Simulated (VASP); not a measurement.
**Ca3Hg under changes of volume**

One of the cells (33.830 Å³/atom); the others are scaled copies at fixed shape and fractional positions:

```
Hg Ca
1.0
     5.13396    0.00000    0.00000
     0.00000    5.13396    0.00000
     0.00000    0.00000    5.13396
Hg Ca
1 3
Direct
  0.50000 0.50000 0.50000
  0.00000 0.50000 0.00000
  0.00000 0.00000 0.50000
  0.50000 0.00000 0.00000
```

The cell comes from a database or a generator and needn't be the stable form of this composition.

```yaml
Program: VASP 6.6.1
Functional: PBE
Potentials_or_basis: VASP PAW PBE potentials, release 64 (Hg, Ca_sv)
Cutoff: 520 eV
k_mesh: 5 × 5 × 5
Occupations: fermi-dirac, width 0.05 eV
Spin: no spin polarisation
```

```csv
volume (Å³/atom),energy over the lowest point (meV/atom),pressure (GPa)
31.176,?,?
31.840,2.58,0.9
32.503,0.00,0.4
33.830,0.50,-0.5
34.493,3.23,-0.9
35.156,7.38,-1.2
```

Problem. What does the run at 31.176 Å³/atom give?

Solution. Energy over the lowest point 7.34 meV/atom; pressure 1.4 GPa.

Worked out: A Birch-Murnaghan fit of order 3 (a polynomial in V^(-2/3)) to the other rows has its minimum at 33.06 Å³/atom with B0 = V·E''(V) = 22 GPa and B' = 4.2. It gives 7.34 meV/atom at 31.176 Å³/atom, against the run's 7.34, and -dE/dV = 1.4 GPa, against 1.4.

Energies are extrapolated to zero smearing.

Time and hardware: 6 timed runs behind this (PBE equation of state; inputs of 4 atoms) took 46 to 56 s of wall time each (median 53 s), on one MPI rank of AMD EPYC 7R43 (Zen 3). Launch command: `mpirun -np 1 vasp_std > vasp.out`. The hosts were shared with other jobs, which can slow a run.
